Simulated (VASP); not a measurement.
# OsRu (P-6m2) in VASP: vibrations by perturbation theory with PBEsol

Aim: the vibrations by perturbation theory of OsRu with PBEsol.

Program: VASP 6.6.1. These are calculated values, not measurements. Logs are shortened: lines on timing, memory, paths and dates and some standing lists are left out, and cuts for length are marked.

## Step 1: The cell of the first run

The structure is hexagonal, space group P-6m2 (No. 187). The conventional cell has a = 2.710 Å, b = 2.710 Å, c = 4.279 Å, α = 90.00°, β = 90.00°, γ = 120.00°. Os (site symmetry -6m2) has 6 Ru at 2.65 Å and 6 Os at 2.71 Å within 3.5 Å. Ru (site symmetry -6m2) has 6 Os at 2.65 Å and 6 Ru at 2.71 Å within 3.5 Å.

## Step 2: Vibrations by perturbation theory, PBEsol

INCAR

```
PREC = Accurate ; ENCUT = 520
EDIFF = 1E-8 ; ISMEAR = 1
SIGMA = 0.2 ; LREAL = F
LASPH = T ; NELM = 100
ALGO = Normal ; ISIF = 2
LWAVE = F ; LCHARG = F
GGA = PS ; IBRION = 8
NSW = 1
```

KPOINTS

```
regular mesh
0
Gamma
  14 14 8
```

POSCAR

```
OsRu
1.0
    2.7102339841      0.0000000000      0.0000000000
   -1.3551169920      2.3471314804      0.0000000000
    0.0000000000      0.0000000000      4.2788789703
Os Ru
1 1
Direct
    0.3333333333      0.6666666667      0.5000000000
    0.0000000000      0.0000000000      0.0000000000
```

Potentials or basis: VASP PAW PBE potentials, release 64 (Os, Ru_pv).

The run is started by

```bash
cat potpaw_PBE.64/Os/POTCAR potpaw_PBE.64/Ru_pv/POTCAR > POTCAR
mpirun -np 1 vasp_std > vasp.out
```

OUTCAR:

```text
PREC = Accurate
   ENCUT = 520
   EDIFF = 1E-8
   ISMEAR = 1
   LREAL = F
   LASPH = T
   NELM = 100
   ISIF = 2
   GGA = PS
   IBRION = 8
   NSW = 1

 ion  position               nearest neighbor table
   1  0.333  0.667  0.500-   2 2.65   2 2.65   2 2.65   2 2.65   2 2.65   2 2.65
   2  0.000  0.000  0.000-   1 2.65   1 2.65   1 2.65   1 2.65   1 2.65   1 2.65

  LATTYP: Found a hexagonal cell.
 ALAT       =     2.7102339841
 C/A-ratio  =     1.5787858153

  Lattice vectors:

 A1 = (   2.7102339841,   0.0000000000,   0.0000000000)
 A2 = (  -1.3551169920,   2.3471314804,   0.0000000000)
 A3 = (   0.0000000000,   0.0000000000,   4.2788789703)

Analysis of symmetry for initial positions (statically):
=====================================================================
 Subroutine PRICEL returns:
 Original cell was already a primitive cell.

 Routine SETGRP: Setting up the symmetry group for a
 hexagonal supercell.

 Subroutine GETGRP returns: Found 12 space group operations
 (whereof 12 operations were pure point group operations)
 out of a pool of 24 trial point group operations.

The static configuration has the point symmetry D_3h.

Analysis of symmetry for dynamics (positions and initial velocities):
=====================================================================
 Subroutine PRICEL returns:
 Original cell was already a primitive cell.

 Routine SETGRP: Setting up the symmetry group for a
 hexagonal supercell.

 Subroutine GETGRP returns: Found 12 space group operations
 (whereof 12 operations were pure point group operations)
 out of a pool of 24 trial point group operations.

The dynamic configuration has the point symmetry D_3h.

 Subroutine INISYM returns: Found 12 space group operations
 (whereof 12 operations are pure point group operations),
 and found     1 'primitive' translations

----------------------------------------------------------------------------------------

                                     Primitive cell

[... 590 lines left out ...]

 VOLUME and BASIS-vectors are now :
 -----------------------------------------------------------------------------
  energy-cutoff  :      520.00
  volume of cell :       27.22
      direct lattice vectors                 reciprocal lattice vectors
     2.710233984  0.000000000  0.000000000     0.368971833  0.213025987  0.000000000
    -1.355116992  2.347131480  0.000000000     0.000000000  0.426051974  0.000000000
     0.000000000  0.000000000  4.278878970     0.000000000  0.000000000  0.233706073

 POSITION                                       TOTAL-FORCE (eV/Angst)
 -----------------------------------------------------------------------------------
     -0.00000      1.56475      2.13944        -0.000000      0.000000      0.000000
      0.00000      0.00000      0.00000         0.000000     -0.000000      0.000000
 -----------------------------------------------------------------------------------
    total drift:                                0.000000     -0.000000      0.000000

  FREE ENERGIE OF THE ION-ELECTRON SYSTEM (eV)
  ---------------------------------------------------
  free  energy   TOTEN  =       -22.4263536726 eV

  energy  without entropy=      -22.4227890470  energy(sigma->0) =      -22.42516546

[... ionic steps 2 to 3 ...]

--------------------------------------- Ionic step        4  -------------------------------------------

------------------------ aborting loop because EDIFF is reached ----------------------------------------
[... 11 lines left out ...]
[... ionic steps 8 to 8 ...]

--------------------------------------- Ionic step        9  -------------------------------------------

 Free energy of the ion-electron system (eV)
  ---------------------------------------------------
  ---------------------------------------------------
  free energy    TOTEN  =        -0.74418848 eV

  energy without entropy =       -0.74418851

------------------------ aborting loop because EDIFF is reached ----------------------------------------

 INTERNAL STRAIN TENSOR  FOR ION    2  DIRECTION 3   (eV/Angst):
 -----------------------------------------------------------------------------
    -0.05674 -0.00000 -0.00000
    -0.00000 -0.05674  0.00000
    -0.00000  0.00000  0.09495

 INTERNAL STRAIN TENSOR FOR ION    2 for displacements in x,y,z  (eV/Angst):
          X           Y           Z          XY          YZ          ZX
  --------------------------------------------------------------------------------
  x    -0.00000     0.00000    -0.00000    -4.25796     0.00000     0.00000
  y    -4.25796     4.25796     0.00000     0.00000     0.00000     0.00000
  z     0.00000     0.00000     0.00000     0.00000     0.00000     0.00000

 SECOND DERIVATIVES (NOT SYMMETRIZED)
 ------------------------------------
               1X          1Y          1Z          2X          2Y          2Z
  1X    -7.285271   -0.000000    0.000000    7.285271    0.000000    0.000000
  1Y    -0.000000   -7.285271    0.000000    0.000000    7.285271    0.000000
  1Z     0.000000   -0.000000  -15.350607   -0.000000    0.000000   15.350607
  2X     7.269594    0.000000    0.000000   -7.269594   -0.000000    0.000000
  2Y     0.000000    7.269594    0.000000   -0.000000   -7.269594    0.000000
  2Z     0.000000    0.000000   15.351663   -0.000000    0.000000  -15.351663

 Eigenvectors and eigenvalues of the dynamical matrix
 ----------------------------------------------------

   1 f  =    7.539712 THz    47.373407 2PiTHz  251.497716 cm-1    31.181729 meV
             X         Y         Z           dx          dy          dz
     -0.000000  1.564754  2.139439    -0.000000   -0.000000   -0.589052
      0.000000  0.000000  0.000000     0.000000    0.000000    0.808095
[... 21 lines left out ...]
   6 f/i=    0.002662 THz     0.016726 2PiTHz    0.088797 cm-1     0.011009 meV
             X         Y         Z           dx          dy          dz
     -0.000000  1.564754  2.139439     0.788975    0.173297    0.000000
      0.000000  0.000000  0.000000     0.575754    0.126463    0.000000

--------------------------------------------------------------------------------------------------------

 ELASTIC MODULI CONTR FROM IONIC RELAXATION (kBar)
 Direction    XX          YY          ZZ          XY          YZ          ZX
 --------------------------------------------------------------------------------
 XX        -143.8498    143.8498     -0.0000     -0.0000      0.0000     -0.0000
 YY         143.8498   -143.8498      0.0000     -0.0000      0.0000      0.0000
 ZZ          -0.0000      0.0000     -0.0000     -0.0000      0.0000     -0.0000
 XY          -0.0000     -0.0000     -0.0000   -143.8498      0.0000     -0.0000
 YZ           0.0000      0.0000      0.0000      0.0000      0.0000      0.0000
 ZX          -0.0000      0.0000     -0.0000     -0.0000      0.0000     -0.0000
 --------------------------------------------------------------------------------
```

OSZICAR:

```text
N       E                     dE             d eps       ncg     rms          rms(c)
DAV:   1     0.180678251646E+03    0.18068E+03   -0.12634E+04  3600   0.150E+03
DAV:   2    -0.194139464505E+02   -0.20009E+03   -0.19577E+03  4342   0.450E+02
DAV:   3    -0.239513550066E+02   -0.45374E+01   -0.44275E+01  3986   0.670E+01
DAV:   4    -0.240196353150E+02   -0.68280E-01   -0.68234E-01  4661   0.799E+00
[... 92 lines left out ...]
RMM:  20    -0.744188458660E+00   -0.16347E-07   -0.46518E-07  8617   0.345E-05    0.200E-06
RMM:  21    -0.744188482359E+00   -0.23699E-07   -0.39049E-07  9139   0.274E-05    0.740E-07
RMM:  22    -0.744188479668E+00    0.26909E-08   -0.21184E-07  5794   0.176E-05    0.171E-07
RMM:  23    -0.744188478660E+00    0.10076E-08   -0.46840E-08  2979   0.128E-05    0.565E-07
 Linear response finished
```

stdout:

```text
POSCAR found type information on POSCAR OsRu
 POSCAR found :  2 types and       2 ions
 scaLAPACK will be used
 -----------------------------------------------------------------------------
|                                                                             |
|                                                                             |
|     You enforced a specific xc type in the INCAR file but a different       |
|     I HOPE YOU KNOW WHAT YOU ARE DOING!                                     |
|                                                                             |
 -----------------------------------------------------------------------------

 LDA part: xc-table for (Slater+PW92), standard interpolation
 POSCAR, INCAR and KPOINTS ok, starting setup
 FFT: planning ... GRIDC
 FFT: planning ... GRID_SOFT
 FFT: planning ... GRID
 WAVECAR not read
 entering main loop
 Linear response reoptimize wavefunctions to high precision
 Linear response DOF=           4
 Linear response progress:
 first order change of Fermi-energy  -0.46905E-04
 force on displaced ion       1 direction 1 :  -7.285  -0.001   0.000
 Linear response progress:
 first order change of Fermi-energy   0.12587E-03
 force on displaced ion       1 direction 3 :   0.000  -0.000 -15.351
 Linear response progress:
 first order change of Fermi-energy   0.12435E-04
 force on displaced ion       2 direction 1 :  -7.270  -0.001   0.000
 Linear response progress:
 first order change of Fermi-energy  -0.75267E-04
 force on displaced ion       2 direction 3 :  -0.000  -0.000 -15.352
 Linear response finished
```

Wall time 5.5 min (1 thread of Intel Xeon 6975P-C (Granite Rapids), shared host); peak memory 0.54 GiB.

Results:

| Quantity | Value |
| --- | --- |
| Highest phonon frequency at Γ | 251 cm⁻¹ |

Phonon frequencies in cm⁻¹ (negative: imaginary):
```csv
q point,frequencies
"(0.000, 0.000, 0.000)",0 0 0 173 173 251
```

Caveat: spin-orbit coupling is left out, which moves the levels of the heavy elements.
